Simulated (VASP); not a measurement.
A run of VASP 6.6.1 is set up as follows.

File INCAR:

```
PREC = Accurate
ENCUT = 600
EDIFF = 1E-7
ISMEAR = -1
SIGMA = 0.05
LREAL = False
LASPH = True
NELM = 60
ALGO = Normal
ISIF = 2
LWAVE = False
LCHARG = False
LDIPOL = True
IDIPOL = 3
DIPOL = 0.5 0.5 0.500
GGA = PE
IBRION = 2
NSW = 40
EDIFFG = -0.01
```

KPOINTS

```
regular mesh
0
Gamma
  7 7 1
```

Contents of POSCAR:

```
Ta4Au3
1.0
    2.9136429400      0.0000000000      0.0000000000
    0.0000000000      2.9136429400      0.0000000000
    0.0000000000      0.0000000000     27.2959694400
Ta Au
4 3
Selective dynamics
Direct
    0.5000000000      0.5000000000      0.2747658410  F F F
    0.5000000000      0.5000000000      0.4249219470  F F F
    0.5000000000      0.5000000000      0.5750780530  T T T
    0.5000000000      0.5000000000      0.7252341590  T T T
    0.0000000000      0.0000000000      0.3498438940  F F F
    0.0000000000      0.0000000000      0.5000000000  T T T
    0.0000000000      0.0000000000      0.6501561060  T T T
```

Potentials or basis: VASP PAW PBE potentials, release 64 (Ta_pv, Au).

The run is started by

```bash
$ cat potpaw_PBE.64/Ta_pv/POTCAR potpaw_PBE.64/Au/POTCAR > POTCAR
$ mpirun -np 1 vasp_std > vasp.out
```

(1) What does it give for the band gap on the k mesh?

(2) Predict the energy gained by relaxing.

Answers

(1) none (metal or under the smearing width).

(2) 0.5 meV/atom.

Run time: the PBE relaxation behind this (7 atoms in its input) took 15 min of wall time on one MPI rank of Intel Xeon 6975P-C (Granite Rapids). The host was shared, so the time is rough.
